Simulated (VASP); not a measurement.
# SrTl (Cmmm) in VASP: further runs

SrTl is run at these levels: PBEsol; tasks: single point.

All numbers are computed with VASP 6.6.1; they aren't measurements. Logs are shortened: lines on timing, memory, paths and dates and some standing lists are left out, and cuts for length are marked.

**1. The cell of the first run**

The structure is orthorhombic, space group Cmmm (No. 65). Conventional cell: a = 5.674 Å, b = 5.731 Å, c = 4.032 Å, α = 90.00°, β = 90.00°, γ = 90.00°. Within 4.6 Å of Sr (site symmetry mmm) lie 8 Tl at 3.48 to 3.50 Å and 6 Sr at 4.03 Å. Within 4.6 Å of Tl (site symmetry mmm) lie 8 Sr at 3.48 to 3.50 Å and 6 Tl at 4.03 Å.

**2. Single point, PBEsol (strain -0.0100 x Voigt [0, 0, 0, 0, 0, 1])**

Input file INCAR:

```
PREC     = Accurate       # precision mode
ENCUT    = 520            # plane-wave cutoff, eV
EDIFF    = 1E-7           # SCF threshold, eV
ISMEAR   = 0              # smearing method
SIGMA    = 0.15           # smearing width, eV
LREAL    = F              # projectors in reciprocal space
LASPH    = T              # aspherical terms in the spheres
NELM     = 100            # most SCF steps
ALGO     = Normal         # electronic algorithm
ISIF     = 2              # what is computed and relaxed
LWAVE    = F              # write WAVECAR
LCHARG   = F              # write CHGCAR
GGA      = PS             # functional
NBANDS   = 18             # bands
```

Input file KPOINTS:

```
Automatic mesh
0
Gamma
  12 12 12
```

Input file POSCAR:

```
SrTl
1.0
    4.0320000000     -0.0201600000      0.0000000000
   -0.0201600000      4.0320000000      0.0000000000
    0.0000000000      0.0000000000      4.0320000000
Sr Tl
1 1
Direct
    0.0000000000      0.0000000000      0.0000000000
    0.5000000000      0.5000000000      0.5000000000
```

Potentials or basis: VASP PAW PBE potentials, release 64 (Sr_sv, Tl_d).

Command:

```
> cat potpaw_PBE.64/Sr_sv/POTCAR potpaw_PBE.64/Tl_d/POTCAR > POTCAR
> mpirun -np 1 vasp_std > vasp.out
```

OUTCAR:

```text
PREC = Accurate
   ENCUT = 520
   EDIFF = 1E-7
   ISMEAR = 0
   LREAL = F
   LASPH = T
   NELM = 100
   ISIF = 2
   GGA = PS

 ion  position               nearest neighbor table
   1  0.000  0.000  0.000-   2 3.48   2 3.48   2 3.48   2 3.48   2 3.50   2 3.50   2 3.50   2 3.50

   2  0.500  0.500  0.500-   1 3.48   1 3.48   1 3.48   1 3.48   1 3.50   1 3.50   1 3.50   1 3.50

  LATTYP: Found a base centered orthorhombic cell.
 ALAT       =     5.6735985381
 B/A-ratio  =     1.0100502513
 C/A-ratio  =     0.7106600816

  Lattice vectors:

 A1 = (   4.0320000000,  -0.0201600000,   0.0000000000)
 A2 = (  -0.0201600000,   4.0320000000,   0.0000000000)
 A3 = (   0.0000000000,   0.0000000000,   4.0320000000)

Analysis of symmetry for initial positions (statically):
=====================================================================
 Subroutine PRICEL returns:
 Original cell was already a primitive cell.

 Routine SETGRP: Setting up the symmetry group for a
 base centered orthorhombic supercell.

 Subroutine GETGRP returns: Found  8 space group operations
 (whereof  8 operations were pure point group operations)
 out of a pool of  8 trial point group operations.

The static configuration has the point symmetry D_2h.

Analysis of symmetry for dynamics (positions and initial velocities):
=====================================================================
 Subroutine PRICEL returns:
 Original cell was already a primitive cell.

 Routine SETGRP: Setting up the symmetry group for a
 base centered orthorhombic supercell.

 Subroutine GETGRP returns: Found  8 space group operations
 (whereof  8 operations were pure point group operations)
 out of a pool of  8 trial point group operations.

The dynamic configuration has the point symmetry D_2h.

 Subroutine INISYM returns: Found  8 space group operations
 (whereof  8 operations are pure point group operations),
 and found     1 'primitive' translations

----------------------------------------------------------------------------------------

                                     Primitive cell

  volume of cell :      65.5467

  direct lattice vectors                    reciprocal lattice vectors
     4.032000000 -0.020160000  0.000000000     0.248022074  0.001240110  0.000000000
    -0.020160000  4.032000000  0.000000000     0.001240110  0.248022074  0.000000000
     0.000000000  0.000000000  4.032000000     0.000000000  0.000000000  0.248015873

  length of vectors
     4.032050400  4.032050400  4.032000000     0.248025174  0.248025174  0.248015873

  position of ions in fractional coordinates (direct lattice)
     0.000000000  0.000000000  0.000000000
     0.500000000  0.500000000  0.500000000

  ion indices of the primitive-cell ions
   primitive index   ion index
                 1           1
                 2           2

----------------------------------------------------------------------------------------

 KPOINTS: Automatic mesh

Automatic generation of k-mesh.
 Grid dimensions read from file:
 generate k-points for:   12   12   12

 Generating k-lattice:

  Cartesian coordinates                     Fractional coordinates (reciprocal lattice)
     0.020668506  0.000103343  0.000000000     0.083333333  0.000000000  0.000000000
     0.000103343  0.020668506  0.000000000     0.000000000  0.083333333  0.000000000
     0.000000000  0.000000000  0.020667989     0.000000000  0.000000000  0.083333333

  Length of vectors
     0.020668764  0.020668764  0.020667989

  Shift w.r.t. Gamma in fractional coordinates (k-lattice)
     0.000000000  0.000000000  0.000000000

 Subroutine IBZKPT returns following result:
 ===========================================

 Found    301 irreducible k-points:

 Following reciprocal coordinates:
            Coordinates               Weight
  0.000000  0.000000  0.000000      1.000000
  0.083333 -0.000000  0.000000      4.000000
  0.166667 -0.000000  0.000000      4.000000
  0.250000 -0.000000  0.000000      4.000000
  0.333333 -0.000000  0.000000      4.000000
  0.416667 -0.000000  0.000000      4.000000
[... 16 lines left out ...]
  0.500000  0.166667  0.000000      4.000000
 -0.416667  0.166667  0.000000      4.000000
 [... further k-points ...]
   k-points           NKPTS =    301   k-points in BZ     NKDIM =    301   number of bands    NBANDS=     18
   number of dos      NEDOS =    301   number of ions     NIONS =      2
   total plane-waves  NPLWV =  27000
   dimension x,y,z NGX =    30 NGY =   30 NGZ =   30
   dimension x,y,z NGXF=    60 NGYF=   60 NGZF=   60
   ions per type =               1   1
   NGX,Y,Z   is equivalent  to a cutoff of  12.37, 12.37, 12.37 a.u.
   NGXF,Y,Z  is equivalent  to a cutoff of  24.74, 24.74, 24.74 a.u.
 SYSTEM =  unknown system
   PREC   = accura    normal or accurate (medium, high low for compatibility)
   ISTART =      0    job   : 0-new  1-cont  2-samecut
   ICHARG =      2    charge: 1-file 2-atom 10-const
   ISPIN  =      1    spin polarized calculation?
   LNONCOLLINEAR =      F non collinear calculations
   LSORBIT =      F    spin-orbit coupling
   LASPH  =      T    aspherical Exc in radial PAW
   ENCUT  =  520.0 eV  38.22 Ry    6.18 a.u.   7.50  7.50  7.50*2*pi/ulx,y,z
   NELM   =    100;   NELMIN=  2; NELMDL= -5     # of ELM steps
   EDIFF  = 0.1E-06   stopping-criterion for ELM
   LREAL  =      F    real-space projection
   EDIFFG = 0.1E-05   stopping-criterion for IOM
   NSW    =      0    number of steps for IOM
   IBRION =     -1    ionic relax: 0-MD 1-quasi-New 2-CG
   NFREE  =      0    steps in history (QN), initial steepest desc. (CG)
   ISIF   =      2    stress and relaxation
   ISYM   =      2    0-nonsym 1-usesym 2-fastsym
   POTIM  = 0.5000    time-step for ionic-motion
   TEBEG  =    0.0;   TEEND  =   0.0 temperature during run
   PSTRESS=    0.0 pullay stress
   NELECT =      23.0000    total number of electrons
   NUPDOWN=      -1.0000    fix difference up-down
   EMIN   =  10.00;   EMAX   =-10.00  energy-range for DOS
   EFERMI =   0.00;   METHOD = LEGACY
   ISMEAR =     0;   SIGMA  =   0.15  broadening in eV -4-tet -1-fermi 0-gaus
   EFERMI_NEDOS =   21; number of points for ismear=-14 and -15
   IALGO  =     38    algorithm
   IMIX   =      4    mixing-type and parameters
     AMIX     =   0.40;   BMIX     =  1.00
     AMIX_MAG =   1.60;   BMIX_MAG =  1.00
  volume/ion in A,a.u.               =      32.77       221.17
  Fermi-wavevector in a.u.,A,eV,Ry     =   1.154695  2.182057 18.140921  1.333320
  Thomas-Fermi vector in A             =   2.291329
   LORBIT       =      0    0 simple, 1 ext, 2 COOP (PROOUT), +10 PAW based schemes
   GGA     = PS    functional components
   LHFCALC =     F    Hartree Fock is set to
   AEXX    =    0.0000 exact exchange contribution
   IVDW    =     0    specifies the selected vdW correction
   LEPSILON=     F    determine dielectric tensor
   LRPA    =     F    only Hartree local field effects (RPA)
 non-spin polarized calculation
 Gauss-broadening in eV      SIGMA  =   0.15
  energy-cutoff  :      520.00
  volume of cell :       65.55
 maximum number of plane-waves:      1789
 NGX is ok and might be reduce to    30
   NGX = 15   NGY = 15   NGZ = 15

 number of electron      23.0000007 magnetization

 Free energy of the ion-electron system (eV)
  ---------------------------------------------------
  ext. energy  EPLUGINS =         0.00000000
  ---------------------------------------------------
  free energy    TOTEN  =        -5.41527816 eV

  energy without entropy =       -5.39832888  energy(sigma->0) =       -5.40680352

 E-fermi :   4.3214     XC(G=0):  -9.4515

 val. band max:        4.3184514354   @ k =   0.3333   0.3333   0.3333
 cond. band min:       4.3414234159   @ k =   0.1667   0.1667   0.0000
 fundamental gap:      0.0229719805
 Fermi energy:         4.3214135541

 k-point     1 :       0.0000    0.0000    0.0000
  band No.  band energies     occupation
      1     -31.3981      2.00000
      2     -13.3701      2.00000
      3     -13.3687      2.00000
      4     -13.3674      2.00000
      5      -7.1066      2.00000
      6      -7.1065      2.00000
[... 10 lines left out ...]
     17       9.3999      0.00000
     18       9.4133      0.00000

 k-point     2 :       0.0833   -0.0000    0.0000
  band No.  band energies     occupation
      1     -31.3974      2.00000
      2     -13.3851      2.00000
      3     -13.3678      2.00000
      4     -13.3677      2.00000
      5      -7.1054      2.00000
      6      -7.0958      2.00000
[... 10 lines left out ...]
     17       9.4077      0.00000
     18       9.5897      0.00000

 k-point     3 :       0.1667   -0.0000    0.0000
  band No.  band energies     occupation
      1     -31.3953      2.00000
      2     -13.4289      2.00000
      3     -13.3654      2.00000
      4     -13.3653      2.00000
      5      -7.1022      2.00000
      6      -7.0666      2.00000
[... 10 lines left out ...]
     17      10.0080      0.00000
     18      10.0143      0.00000

 k-point     4 :       0.2500   -0.0000    0.0000
  band No.  band energies     occupation
      1     -31.3924      2.00000
      2     -13.4878      2.00000
      3     -13.3620      2.00000
      4     -13.3620      2.00000
      5      -7.0978      2.00000
      6      -7.0268      2.00000
[... 375 lines left out ...]
      4     -13.3498      2.00000
      5      -7.0664      2.00000
      6      -7.0322      2.00000
[... 10 lines left out ...]
     17      10.1057      0.00000
     18      11.6106      0.00000

 k-point    23 :       0.5000    0.1667    0.0000
  band No.  band energies     occupation
      1     -31.3840      2.00000
      2     -13.5900      2.00000
      3     -13.4056      2.00000
      4     -13.3486      2.00000
      5      -7.0655      2.00000
      6      -7.0353      2.00000
[... 10 lines left out ...]
     17      10.2329      0.00000
     18      11.1440      0.00000

 k-point    24 :      -0.4167    0.1667    0.0000
  band No.  band energies     occupation
      1     -31.3848      2.00000
      2     -13.5753      2.00000
      3     -13.4069      2.00000
      4     -13.3496      2.00000
      5      -7.0665      2.00000
      6      -7.0330      2.00000
[... 10 lines left out ...]
     17      10.1588      0.00000
     18      11.4878      0.00000

 [... further k-points ...]
[... 5 lines left out ...]
  --------------------------------------------------------------------------------------
  -------------------------------------------------------------------------------------
  Total       -0.1184606     -0.1184606     -0.1173939      0.1012716      0.0000000      0.0000000
  in kB       -2.8955678     -2.8955678     -2.8694957      2.4754134      0.0000000      0.0000000
  external PRESSURE =      -2.8868771 kB  Pullay stress =       0.0000000 kB

 VOLUME and BASIS-vectors are now :
 -----------------------------------------------------------------------------
  energy-cutoff  :      520.00
  volume of cell :       65.55
      direct lattice vectors                 reciprocal lattice vectors
     4.032000000 -0.020160000  0.000000000     0.248022074  0.001240110  0.000000000
    -0.020160000  4.032000000  0.000000000     0.001240110  0.248022074  0.000000000
     0.000000000  0.000000000  4.032000000     0.000000000  0.000000000  0.248015873

 POSITION                                       TOTAL-FORCE (eV/Angst)
 -----------------------------------------------------------------------------------
      0.00000      0.00000      0.00000         0.000000      0.000000      0.000000
      2.00592      2.00592      2.01600        -0.000000      0.000000      0.000000
 -----------------------------------------------------------------------------------
    total drift:                                0.000000      0.000000      0.000000

  FREE ENERGIE OF THE ION-ELECTRON SYSTEM (eV)
  ---------------------------------------------------
  free  energy   TOTEN  =        -5.4152781589 eV

  energy  without entropy=       -5.3983288764  energy(sigma->0) =       -5.40680352
```

Run time: 3.5 min. Hardware: 1 thread of Intel Xeon Platinum 8259CL at 2.50GHz (Skylake/Cascade Lake), shared host; peak memory 0.47 GiB.

Results:

* Free energy: -5.4153 eV
* Pressure: -0.3 GPa
* Band gap on the k mesh: zero (an odd number of electrons rules out a gap without spin polarisation)

Caveat: the cell differs from its parent crystal (strain -0.0100 x Voigt [0, 0, 0, 0, 0, 1]); the PAW data sets were made with another functional, which shifts forces and pressure a little; spin-orbit coupling is left out, which moves the levels of the heavy elements.

**3. Single point, PBEsol (strain +0.0050 x Voigt [0, 0, 0, 0, 0, 1])**

Input file INCAR:

```
SYSTEM = SrTl
ALGO = Normal
EDIFF = 1E-6
ENCUT = 520
GGA = PS
ISIF = 2
ISMEAR = 0
LASPH = .TRUE.
LCHARG = .FALSE.
LREAL = .FALSE.
LWAVE = .FALSE.
NBANDS = 18
NELM = 100
PREC = Accurate
SIGMA = 0.15
```

Input file KPOINTS:

```
k-points
0
G
  12 12 12
  0 0 0
```

Input file POSCAR:

```
SrTl
1.0
    4.0320000000      0.0100800000      0.0000000000
    0.0100800000      4.0320000000      0.0000000000
    0.0000000000      0.0000000000      4.0320000000
Sr Tl
1 1
Direct
    0.0000000000      0.0000000000      0.0000000000
    0.5000000000      0.5000000000      0.5000000000
```

Potentials or basis: VASP PAW PBE potentials, release 64 (Sr_sv, Tl_d).

Command:

```
> cat potpaw_PBE.64/Sr_sv/POTCAR potpaw_PBE.64/Tl_d/POTCAR > POTCAR
> mpirun -np 1 vasp_std > vasp.out
```

Wall time 3 min (1 thread of Intel Xeon Platinum 8259CL at 2.50GHz (Skylake/Cascade Lake), shared host); peak memory 0.47 GiB.

The run converged. Its results:

| Item | Value |
| --- | --- |
| Free energy | -5.4157 eV |
| Pressure | -0.3 GPa |
| Band gap on the k mesh | zero (an odd number of electrons rules out a gap without spin polarisation) |

Stress tensor (GPa, compression positive):
```
-0.29 -0.12  0.00
-0.12 -0.29  0.00
 0.00  0.00 -0.28
```

Levels at points of the mesh, in eV from the Fermi level:
```
           k point  band 9  band 10  band 11  band 12  band 13  band 14  band 15  band 16
(0.00, 0.00, 0.00)  -11.31    -7.92     1.22     1.22     2.88     2.88     2.88     4.38
(0.50, 0.00, 0.00)  -11.27    -6.39    -3.00     1.58     1.61     1.62     5.08     5.95
(0.50, 0.50, 0.00)  -11.18    -5.98    -0.85    -0.82     0.94     3.71     3.73     4.60
(0.00, 0.00, 0.50)  -11.27    -6.39    -3.00     1.59     1.59     1.63     5.07     5.95
(0.50, 0.00, 0.50)  -11.18    -5.98    -0.83    -0.83     0.94     3.72     3.72     4.60
(0.50, 0.50, 0.50)  -11.17    -4.70    -1.47    -1.46    -1.45     4.33     4.36     4.38
```

Caveat: the cell differs from its parent crystal (strain +0.0050 x Voigt [0, 0, 0, 0, 0, 1]); the PAW data sets were made with another functional, which shifts forces and pressure a little; spin-orbit coupling is left out, which moves the levels of the heavy elements.

(Part 1 of 2 ends here.)
